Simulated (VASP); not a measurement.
# YSe (P1) in VASP: single point with PBEsol

Aim: the single point of YSe with PBEsol.

Program: VASP 6.6.1. These are calculated values, not measurements. Logs are shortened: lines on timing, memory, paths and dates and some standing lists are left out, and cuts for length are marked.

## (1) The cell of the first run

The typed cell holds 2 atoms: a = 4.023 Å, b = 4.023 Å, c = 4.023 Å, α = 60.00°, β = 60.00°, γ = 60.00°.

## (2) Single point, PBEsol (atom 2 moved 0.30 Å)

The input, INCAR:

```
PREC = Accurate ; ENCUT = 520
EDIFF = 1E-6 ; ISMEAR = 0
SIGMA = 0.15 ; LREAL = False
LASPH = True ; NELM = 100
ALGO = Normal ; ISIF = 2
LWAVE = False ; LCHARG = False
GGA = PS ; NBANDS = 16
```

The input, KPOINTS:

```
regular mesh
0
Gamma
  10 10 10
```

The input, POSCAR:

```
YSe
1.0
    0.0000000000      2.8444892400      2.8444892400
    2.8444892400      0.0000000000      2.8444892400
    2.8444892400      2.8444892400      0.0000000000
Y Se
1 1
Direct
    0.0223605878      0.0042306346      0.0176024956
    0.4776394122      0.4957693654      0.4823975044
```

Potentials or basis: VASP PAW PBE potentials, release 64 (Y_sv, Se).

Run with:

```
$ cat potpaw_PBE.64/Y_sv/POTCAR potpaw_PBE.64/Se/POTCAR > POTCAR
$ mpirun -np 1 vasp_std > vasp.out
```

OUTCAR:

```text
PREC = Accurate
   ENCUT = 520
   EDIFF = 1E-6
   ISMEAR = 0
   LREAL = False
   LASPH = True
   NELM = 100
   ISIF = 2
   GGA = PS

 ion  position               nearest neighbor table
   1  0.022  0.004  0.018-   2 2.62   2 2.71   2 2.73   2 2.98   2 3.01   2 3.08
   2  0.478  0.496  0.482-   1 2.62   1 2.71   1 2.73   1 2.98   1 3.01   1 3.08

  LATTYP: Found a face centered cubic cell.
 ALAT       =     5.6889784800

  Lattice vectors:

 A1 = (   0.0000000000,   2.8444892400,   2.8444892400)
 A2 = (   2.8444892400,   0.0000000000,   2.8444892400)
 A3 = (   2.8444892400,   2.8444892400,   0.0000000000)

Analysis of symmetry for initial positions (statically):
=====================================================================
 Subroutine PRICEL returns:
 Original cell was already a primitive cell.

 Routine SETGRP: Setting up the symmetry group for a
 face centered cubic supercell.

 Subroutine GETGRP returns: Found  1 space group operations
 (whereof  1 operations were pure point group operations)
 out of a pool of 48 trial point group operations.

The static configuration has the point symmetry C_1 .

Analysis of symmetry for dynamics (positions and initial velocities):
=====================================================================
 Subroutine PRICEL returns:
 Original cell was already a primitive cell.

 Routine SETGRP: Setting up the symmetry group for a
 face centered cubic supercell.

 Subroutine GETGRP returns: Found  1 space group operations
 (whereof  1 operations were pure point group operations)
 out of a pool of 48 trial point group operations.

The dynamic configuration has the point symmetry C_1 .

 Subroutine INISYM returns: Found  1 space group operations
 (whereof  1 operations are pure point group operations),
 and found     1 'primitive' translations

----------------------------------------------------------------------------------------

                                     Primitive cell

  volume of cell :      46.0302

  direct lattice vectors                    reciprocal lattice vectors
     0.000000000  2.844489240  2.844489240    -0.175778482  0.175778482  0.175778482
     2.844489240  0.000000000  2.844489240     0.175778482 -0.175778482  0.175778482
     2.844489240  2.844489240  0.000000000     0.175778482  0.175778482 -0.175778482

  length of vectors
     4.022715261  4.022715261  4.022715261     0.304457261  0.304457261  0.304457261

  position of ions in fractional coordinates (direct lattice)
     0.022360588  0.004230635  0.017602496
     0.477639412  0.495769365  0.482397504
[... 78 lines left out ...]
   LREAL  =      F    real-space projection
   EDIFFG = 0.1E-04   stopping-criterion for IOM
   NSW    =      0    number of steps for IOM
   IBRION =     -1    ionic relax: 0-MD 1-quasi-New 2-CG
   NFREE  =      0    steps in history (QN), initial steepest desc. (CG)
   ISIF   =      2    stress and relaxation
   ISYM   =      2    0-nonsym 1-usesym 2-fastsym
   POTIM  = 0.5000    time-step for ionic-motion
   TEBEG  =    0.0;   TEEND  =   0.0 temperature during run
   PSTRESS=    0.0 pullay stress
   NELECT =      17.0000    total number of electrons
   NUPDOWN=      -1.0000    fix difference up-down
   EMIN   =  10.00;   EMAX   =-10.00  energy-range for DOS
   EFERMI =   0.00;   METHOD = LEGACY
   ISMEAR =     0;   SIGMA  =   0.15  broadening in eV -4-tet -1-fermi 0-gaus
   EFERMI_NEDOS =   21; number of points for ismear=-14 and -15
   IALGO  =     38    algorithm
   IMIX   =      4    mixing-type and parameters
     AMIX     =   0.40;   BMIX     =  1.00
     AMIX_MAG =   1.60;   BMIX_MAG =  1.00
  volume/ion in A,a.u.               =      23.02       155.31
  Fermi-wavevector in a.u.,A,eV,Ry     =   1.174564  2.219605 18.770619  1.379602
  Thomas-Fermi vector in A             =   2.310959
   LORBIT       =      0    0 simple, 1 ext, 2 COOP (PROOUT), +10 PAW based schemes
   GGA     = PS    functional components
   LHFCALC =     F    Hartree Fock is set to
   AEXX    =    0.0000 exact exchange contribution
   IVDW    =     0    specifies the selected vdW correction
   LEPSILON=     F    determine dielectric tensor
   LRPA    =     F    only Hartree local field effects (RPA)
 non-spin polarized calculation
 Gauss-broadening in eV      SIGMA  =   0.15
  energy-cutoff  :      520.00
  volume of cell :       46.03
 maximum number of plane-waves:      1266
 NGX is ok and might be reduce to    30
   NGX = 15   NGY = 15   NGZ = 15

 number of electron      17.0000000 magnetization

 Free energy of the ion-electron system (eV)
  ---------------------------------------------------
  ext. energy  EPLUGINS =         0.00000000
  ---------------------------------------------------
  free energy    TOTEN  =       -14.07680612 eV

  energy without entropy =      -14.06451449  energy(sigma->0) =      -14.07066031

 E-fermi :   6.0036     XC(G=0): -10.4402

 val. band max:        6.0033027901   @ k =  -0.1000   0.2000   0.5000
 cond. band min:       6.0059984816   @ k =   0.4000  -0.3000   0.1000
 fundamental gap:      0.0026956915
 Fermi energy:         6.0035755517

 k-point     1 :       0.0000    0.0000    0.0000
  band No.  band energies     occupation
      1     -37.3532      2.00000
      2     -17.3934      2.00000
      3     -17.3643      2.00000
      4     -17.3573      2.00000
      5      -9.1840      2.00000
      6       2.6966      2.00000
[... 433 lines left out ...]
      3     -17.3727      2.00000
      4     -17.3659      2.00000
      5      -9.0570      2.00000
      6       1.8309      2.00000
[... 8 lines left out ...]
     15      12.5263      0.00000
     16      16.7723      0.00000

 [... further k-points ...]

------------------------ aborting loop because EDIFF is reached ----------------------------------------

  FORCE on cell =-STRESS in cart. coord.  units (eV):
  Direction    XX          YY          ZZ          XY          YZ          ZX
  --------------------------------------------------------------------------------------
  -------------------------------------------------------------------------------------
  Total        0.4279779      1.8668201      0.7211792     -0.2706220     -0.3371399     -0.1579971
  in kB       14.8966665     64.9785740     25.1021486     -9.4195626    -11.7348597     -5.4994198
  external PRESSURE =      34.9924630 kB  Pullay stress =       0.0000000 kB

 VOLUME and BASIS-vectors are now :
 -----------------------------------------------------------------------------
  energy-cutoff  :      520.00
  volume of cell :       46.03
      direct lattice vectors                 reciprocal lattice vectors
     0.000000000  2.844489240  2.844489240    -0.175778482  0.175778482  0.175778482
     2.844489240  0.000000000  2.844489240     0.175778482 -0.175778482  0.175778482
     2.844489240  2.844489240  0.000000000     0.175778482  0.175778482 -0.175778482

 POSITION                                       TOTAL-FORCE (eV/Angst)
 -----------------------------------------------------------------------------------
      0.06210      0.11367      0.07564        -0.794843     -1.657957     -0.995036
      2.78239      2.73081      2.76885         0.794843      1.657957      0.995036
 -----------------------------------------------------------------------------------
    total drift:                                0.000094      0.000117      0.000049

  FREE ENERGIE OF THE ION-ELECTRON SYSTEM (eV)
  ---------------------------------------------------
  free  energy   TOTEN  =       -14.0768061212 eV

  energy  without entropy=      -14.0645144945  energy(sigma->0) =      -14.07066031
```

Wall time 3.1 min (1 thread of AMD EPYC 9R45 (Zen 5), shared host); peak memory 0.51 GiB.

What came out:

```
Free energy   : -14.0768 eV
Pressure      : 3.5 GPa
Largest force : 2.091 eV/Å
```

Forces on the atoms (eV/Å):
```
Y   -0.795 -1.658 -0.995
Se   0.795  1.658  0.995
```

Stress tensor (GPa, compression positive):
```
 1.49 -0.94 -0.55
-0.94  6.50 -1.17
-0.55 -1.17  2.51
```

Caveat: the cell differs from its parent crystal (atom 2 moved 0.30 Å); the PAW data sets were made with another functional, which shifts forces and pressure a little.
